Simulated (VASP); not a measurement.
# SrNi2As2 (I4/mmm) in VASP: further runs

The runs below take SrNi2As2 through single point, with PBEsol.

Program: VASP 6.6.1. These are calculated values, not measurements. Logs are shortened: lines on timing, memory, paths and dates and some standing lists are left out, and cuts for length are marked.

**1. The cell of the first run**

Symmetry: I4/mmm, No. 139, tetragonal system. Conventional cell: a = 4.112 Å, b = 4.112 Å, c = 10.130 Å, α = 90.00°, β = 90.00°, γ = 90.00°. Sr (site symmetry 4/mmm) has 10 As at 3.23 to 3.67 Å and 8 Ni at 3.26 Å and 4 Sr at 4.11 Å within 4.2 Å. Within 3.1 Å of Ni (site symmetry -4m2) lie 4 As at 2.35 Å and 4 Ni at 2.91 Å. Within 3.1 Å of As (site symmetry 4mm) lie 4 Ni at 2.35 Å and 1 As at 2.80 Å.

**2. Single point, PBEsol**

File INCAR:

```
PREC = Accurate ; ENCUT = 520
EDIFF = 1E-6 ; ISMEAR = 0
SIGMA = 0.1 ; LREAL = F
LASPH = T ; NELM = 100
ALGO = Fast ; ISIF = 2
LWAVE = F ; LCHARG = F
GGA = PS ; NBANDS = 28
```

File KPOINTS:

```
Automatic mesh
0
Gamma
  12 12 12
```

File POSCAR:

```
SrNi2As2
1.0
   -2.0558452607      2.0558452607      5.0650787664
    2.0558452607     -2.0558452607      5.0650787664
    2.0558452607      2.0558452607     -5.0650787664
Sr Ni As
1 2 2
Direct
    0.0000000000      0.0000000000      0.0000000000
    0.7500000000      0.2500000000      0.5000000000
    0.2500000000      0.7500000000      0.5000000000
    0.6379843254      0.6379843254      0.0000000000
    0.3620156746      0.3620156746      0.0000000000
```

Potentials or basis: VASP PAW PBE potentials, release 64 (Sr_sv, Ni, As).

Started as:

```console
cat potpaw_PBE.64/Sr_sv/POTCAR potpaw_PBE.64/Ni/POTCAR potpaw_PBE.64/As/POTCAR > POTCAR
mpirun -np 1 vasp_std > vasp.out
```

OUTCAR:

```text
PREC = Accurate
   ENCUT = 520
   EDIFF = 1E-6
   ISMEAR = 0
   LREAL = F
   LASPH = T
   NELM = 100
   ISIF = 2
   GGA = PS

 ion  position               nearest neighbor table
   1  0.000  0.000  0.000-   4 3.23   4 3.23   4 3.23   5 3.23   4 3.23   5 3.23   5 3.23   5 3.23
                             2 3.26   3 3.26   2 3.26   3 3.26   2 3.26   2 3.26   3 3.26   3 3.26
   2  0.750  0.250  0.500-   5 2.35   4 2.35   5 2.35   4 2.35   3 2.91   3 2.91   3 2.91   3 2.91
                             1 3.26   1 3.26   1 3.26   1 3.26
   3  0.250  0.750  0.500-   5 2.35   4 2.35   5 2.35   4 2.35   2 2.91   2 2.91   2 2.91   2 2.91
                             1 3.26   1 3.26   1 3.26   1 3.26
   4  0.638  0.638  0.000-   3 2.35   2 2.35   2 2.35   3 2.35   5 2.80   1 3.23   1 3.23   1 3.23
                             1 3.23   1 3.67
   5  0.362  0.362  0.000-   2 2.35   3 2.35   3 2.35   2 2.35   4 2.80   1 3.23   1 3.23   1 3.23
                             1 3.23   1 3.67

  LATTYP: Found a body centered tetragonal cell.
 ALAT       =     4.1116905214
 C/A-ratio  =     2.4637451384

  Lattice vectors:

 A1 = (  -2.0558452607,   2.0558452607,   5.0650787664)
 A2 = (   2.0558452607,  -2.0558452607,   5.0650787664)
 A3 = (   2.0558452607,   2.0558452607,  -5.0650787664)

Analysis of symmetry for initial positions (statically):
=====================================================================
 Subroutine PRICEL returns:
 Original cell was already a primitive cell.

 Routine SETGRP: Setting up the symmetry group for a
 body centered tetragonal supercell.

 Subroutine GETGRP returns: Found 16 space group operations
 (whereof 16 operations were pure point group operations)
 out of a pool of 16 trial point group operations.

The static configuration has the point symmetry D_4h.

Analysis of symmetry for dynamics (positions and initial velocities):
=====================================================================
 Subroutine PRICEL returns:
 Original cell was already a primitive cell.

 Routine SETGRP: Setting up the symmetry group for a
 body centered tetragonal supercell.

 Subroutine GETGRP returns: Found 16 space group operations
 (whereof 16 operations were pure point group operations)
 out of a pool of 16 trial point group operations.

The dynamic configuration has the point symmetry D_4h.

 Subroutine INISYM returns: Found 16 space group operations
 (whereof 16 operations are pure point group operations),
[... 98 lines left out ...]
   LSORBIT =      F    spin-orbit coupling
   LASPH  =      T    aspherical Exc in radial PAW
   ENCUT  =  520.0 eV  38.22 Ry    6.18 a.u.  10.86 10.86 10.86*2*pi/ulx,y,z
   NELM   =    100;   NELMIN=  2; NELMDL= -5     # of ELM steps
   EDIFF  = 0.1E-05   stopping-criterion for ELM
   LREAL  =      F    real-space projection
   EDIFFG = 0.1E-04   stopping-criterion for IOM
   NSW    =      0    number of steps for IOM
   IBRION =     -1    ionic relax: 0-MD 1-quasi-New 2-CG
   NFREE  =      0    steps in history (QN), initial steepest desc. (CG)
   ISIF   =      2    stress and relaxation
   ISYM   =      2    0-nonsym 1-usesym 2-fastsym
   POTIM  = 0.5000    time-step for ionic-motion
   TEBEG  =    0.0;   TEEND  =   0.0 temperature during run
   PSTRESS=    0.0 pullay stress
   NELECT =      40.0000    total number of electrons
   NUPDOWN=      -1.0000    fix difference up-down
   EMIN   =  10.00;   EMAX   =-10.00  energy-range for DOS
   EFERMI =   0.00;   METHOD = LEGACY
   ISMEAR =     0;   SIGMA  =   0.10  broadening in eV -4-tet -1-fermi 0-gaus
   EFERMI_NEDOS =   21; number of points for ismear=-14 and -15
   IALGO  =     68    algorithm
   IMIX   =      4    mixing-type and parameters
     AMIX     =   0.40;   BMIX     =  1.00
     AMIX_MAG =   1.60;   BMIX_MAG =  1.00
  volume/ion in A,a.u.               =      17.13       115.57
  Fermi-wavevector in a.u.,A,eV,Ry     =   1.270240  2.400406 21.953135  1.613510
  Thomas-Fermi vector in A             =   2.403238
   LORBIT       =      0    0 simple, 1 ext, 2 COOP (PROOUT), +10 PAW based schemes
   GGA     = PS    functional components
   LHFCALC =     F    Hartree Fock is set to
   AEXX    =    0.0000 exact exchange contribution
   IVDW    =     0    specifies the selected vdW correction
   LEPSILON=     F    determine dielectric tensor
   LRPA    =     F    only Hartree local field effects (RPA)
 non-spin polarized calculation
 RMM-DIIS sequential band-by-band and
 Gauss-broadening in eV      SIGMA  =   0.10
  energy-cutoff  :      520.00
  volume of cell :       85.63
 maximum number of plane-waves:      2339
 NGX is ok and might be reduce to    48
   NGX = 21   NGY = 21   NGZ = 21

 number of electron      39.9999997 magnetization

 Free energy of the ion-electron system (eV)
  ---------------------------------------------------
  ext. energy  EPLUGINS =         0.00000000
  ---------------------------------------------------
  free energy    TOTEN  =       -27.86400706 eV

  energy without entropy =      -27.85048750  energy(sigma->0) =      -27.85724728

 E-fermi :   6.4804     XC(G=0): -11.2006

 val. band max:        6.4797784603   @ k =  -0.2500   0.4167   0.1667
 cond. band min:       6.4807276481   @ k =  -0.1667   0.1667   0.1667
 fundamental gap:      0.0009491878
 Fermi energy:         6.4804343998

 k-point     1 :       0.0000    0.0000    0.0000
  band No.  band energies     occupation
      1     -28.2782      2.00000
      2     -10.4484      2.00000
      3     -10.3731      2.00000
      4     -10.3731      2.00000
      5      -6.6733      2.00000
      6      -3.8927      2.00000
[... 733 lines left out ...]
     27      11.9974      0.00000
     28      12.1510      0.00000

 [... further k-points ...]
[... 5 lines left out ...]
  --------------------------------------------------------------------------------------
  -------------------------------------------------------------------------------------
  Total        0.2885595      0.2885595      0.2001470      0.0000000      0.0000000      0.0000000
  in kB        5.3990694      5.3990694      3.7448353      0.0000000      0.0000000      0.0000000
  external PRESSURE =       4.8476581 kB  Pullay stress =       0.0000000 kB

 VOLUME and BASIS-vectors are now :
 -----------------------------------------------------------------------------
  energy-cutoff  :      520.00
  volume of cell :       85.63
      direct lattice vectors                 reciprocal lattice vectors
    -2.055845261  2.055845261  5.065078766     0.000000000  0.243208966  0.098715148
     2.055845261 -2.055845261  5.065078766     0.243208966  0.000000000  0.098715148
     2.055845261  2.055845261 -5.065078766     0.243208966  0.243208966  0.000000000

 POSITION                                       TOTAL-FORCE (eV/Angst)
 -----------------------------------------------------------------------------------
      0.00000      0.00000      0.00000        -0.000000     -0.000000      0.000000
      0.00000      2.05585      2.53254        -0.000000     -0.000000      0.000000
      2.05585      0.00000      2.53254        -0.000000     -0.000000      0.000000
      0.00000      0.00000      6.46288         0.000000      0.000000     -0.026992
      0.00000      0.00000      3.66728        -0.000000     -0.000000      0.026992
 -----------------------------------------------------------------------------------
    total drift:                                0.000000     -0.000000      0.000000

  FREE ENERGIE OF THE ION-ELECTRON SYSTEM (eV)
  ---------------------------------------------------
  free  energy   TOTEN  =       -27.8640070569 eV

  energy  without entropy=      -27.8504875012  energy(sigma->0) =      -27.85724728
```

OSZICAR:

```text
N       E                     dE             d eps       ncg     rms          rms(c)
DAV:   1     0.289300472079E+03    0.28930E+03   -0.18217E+04  9128   0.155E+03
DAV:   2    -0.603827630675E+01   -0.29534E+03   -0.28438E+03  9188   0.341E+02
DAV:   3    -0.296006529452E+02   -0.23562E+02   -0.22954E+02 10940   0.108E+02
[... 13 lines left out ...]
RMM:  17    -0.278640000505E+02   -0.12751E-04   -0.97798E-05 15039   0.323E-02    0.128E-02
RMM:  18    -0.278640029279E+02   -0.28774E-05   -0.49356E-05 15281   0.292E-02    0.108E-02
RMM:  19    -0.278640049963E+02   -0.20684E-05   -0.27843E-05 13652   0.199E-02    0.519E-03
RMM:  20    -0.278640063428E+02   -0.13465E-05   -0.13700E-05 11249   0.128E-02    0.444E-03
RMM:  21    -0.278640070569E+02   -0.71418E-06   -0.69099E-06 10086   0.921E-03
   1 F= -.27864007E+02 E0= -.27857247E+02  d E =-.135196E-01
```

It took 18 min on 1 thread of Intel Xeon Platinum 8259CL at 2.50GHz (Skylake/Cascade Lake), shared host; peak memory 0.63 GiB.

What came out:

- Free energy: -27.8640 eV
- Pressure: 0.5 GPa
- Largest force: 0.027 eV/Å
- Band gap on the k mesh: zero (bands 20 and 21 overlap by 1.80 eV)

Forces on the atoms (eV/Å):
```
Sr   0.000  0.000  0.000
Ni   0.000  0.000  0.000
Ni   0.000  0.000  0.000
As   0.000  0.000 -0.027
As   0.000  0.000  0.027
```

Stress tensor (GPa, compression positive):
```
0.54 0.00 0.00
0.00 0.54 0.00
0.00 0.00 0.37
```

Caveat: the PAW data sets were made with another functional, which shifts forces and pressure a little. Spin polarisation is off, so any magnetic state and its effect on volume and gap are missing.

**3. Single point, PBEsol**

File INCAR:

```
SYSTEM = SrNi2As2
PREC = Accurate
ENCUT = 520
EDIFF = 1E-7
ISMEAR = 0
SIGMA = 0.1
LREAL = .False.
LASPH = .True.
NELM = 100
ALGO = Fast
ISIF = 2
LWAVE = .False.
LCHARG = .False.
GGA = PS
NBANDS = 28
```

File KPOINTS:

```
regular mesh
0
Gamma
  12 12 12
  0 0 0
```

POSCAR is that of step 2.

Potentials or basis: VASP PAW PBE potentials, release 64 (Sr_sv, Ni, As).

Started as:

```console
cat potpaw_PBE.64/Sr_sv/POTCAR potpaw_PBE.64/Ni/POTCAR potpaw_PBE.64/As/POTCAR > POTCAR
mpirun -np 1 vasp_std > vasp.out
```

Wall time 25 min (1 thread of Intel Xeon Platinum 8259CL at 2.50GHz (Skylake/Cascade Lake), shared host); peak memory 0.62 GiB.

The run converged. Its results:

```yaml
Free_energy: -27.8640 eV
Pressure: 0.4 GPa
Largest_force: 0.027 eV/Å
Band_gap_on_the_k_mesh: zero (bands 20 and 21 overlap by 1.80 eV)
```

Forces in eV/Å, atoms in the order of the input:
```
Sr   0.000  0.000  0.000
Ni   0.000  0.000  0.000
Ni   0.000  0.000  0.000
As   0.000  0.000 -0.027
As   0.000  0.000  0.027
```

Stress tensor (GPa, compression positive):
```
0.49 0.00 0.00
0.00 0.49 0.00
0.00 0.00 0.32
```

Levels at points of the mesh, in eV from the Fermi level:
```
           k point  band 18  band 19  band 20  band 21  band 22  band 23
(0.00, 0.00, 0.00)    -1.33    -0.87     0.57     1.06     1.06     2.93
(0.50, 0.00, 0.00)    -1.36    -0.16     0.50     0.92     0.98     2.54
(0.50, 0.50, 0.00)    -1.35    -1.35    -0.73    -0.68     0.24     3.96
(0.50, 0.50, 0.50)    -0.87     0.28     0.44     0.86     2.06     2.07
```

Caveat: the PAW data sets were made with another functional, which shifts forces and pressure a little. Spin polarisation is off, so any magnetic state and its effect on volume and gap are missing.

**4. Single point, PBEsol (17.64 Å³/atom)**

This run uses another cell than the first one, of 17.64 Å³/atom.

File INCAR:

```
ALGO = Fast ; EDIFF = 1E-6
ENCUT = 520 ; GGA = PS
ISIF = 2 ; ISMEAR = 0
LASPH = T ; LCHARG = F
LREAL = F ; LWAVE = F
NBANDS = 28 ; NELM = 100
PREC = Accurate ; SIGMA = 0.1
```

File KPOINTS:

```
k-points
0
Gamma
  12 12 12
```

File POSCAR:

```
SrNi2As2
1.0
   -2.0653815460      2.0653815460      5.1689661682
    2.0653815460     -2.0653815460      5.1689661682
    2.0653815460      2.0653815460     -5.1689661682
Sr Ni As
1 2 2
Direct
    0.0000000000      0.0000000000      0.0000000000
    0.7500000000      0.2500000000      0.5000000000
    0.2500000000      0.7500000000      0.5000000000
    0.6407235915      0.6407235915      0.0000000000
    0.3592764085      0.3592764085      0.0000000000
```

Started as:

```console
cat potpaw_PBE.64/Sr_sv/POTCAR potpaw_PBE.64/Ni/POTCAR potpaw_PBE.64/As/POTCAR > POTCAR
mpirun -np 1 vasp_std > vasp.out
```

Wall time 19 min (1 thread of Intel Xeon Platinum 8259CL at 2.50GHz (Skylake/Cascade Lake), shared host); peak memory 0.64 GiB.

The run converged. Its results:

```
Free energy            : -27.8514 eV
Pressure               : -1.5 GPa
Largest force          : 0.040 eV/Å
Band gap on the k mesh : zero (bands 20 and 21 overlap by 1.70 eV)
```

Forces on the atoms (eV/Å):
```
Sr   0.000  0.000  0.000
Ni   0.000  0.000  0.000
Ni   0.000  0.000  0.000
As   0.000  0.000 -0.040
As   0.000  0.000  0.040
```

Stress tensor (GPa, compression positive):
```
-1.43  0.00  0.00
 0.00 -1.43  0.00
 0.00  0.00 -1.57
```

Levels at points of the mesh, in eV from the Fermi level:
| k point | band 17 | band 18 | band 19 | band 20 | band 21 | band 22 | band 23 | band 24 |
| --- | --- | --- | --- | --- | --- | --- | --- | --- |
| (0.00, 0.00, 0.00) | -1.31 | -1.31 | -0.88 | 0.66 | 1.14 | 1.14 | 2.74 | 2.91 |
| (0.50, 0.00, 0.00) | -1.67 | -1.36 | -0.09 | 0.49 | 0.83 | 0.93 | 2.47 | 3.28 |
| (0.50, 0.50, 0.00) | -1.56 | -1.33 | -1.32 | -0.74 | -0.70 | 0.00 | 3.78 | 4.46 |
| (0.50, 0.50, 0.50) | -1.15 | -0.88 | 0.24 | 0.31 | 0.88 | 1.98 | 1.98 | 1.98 |

Caveat: the PAW data sets were made with another functional, which shifts forces and pressure a little. Spin polarisation is off, so any magnetic state and its effect on volume and gap are missing.

[end of part 1 of 2]
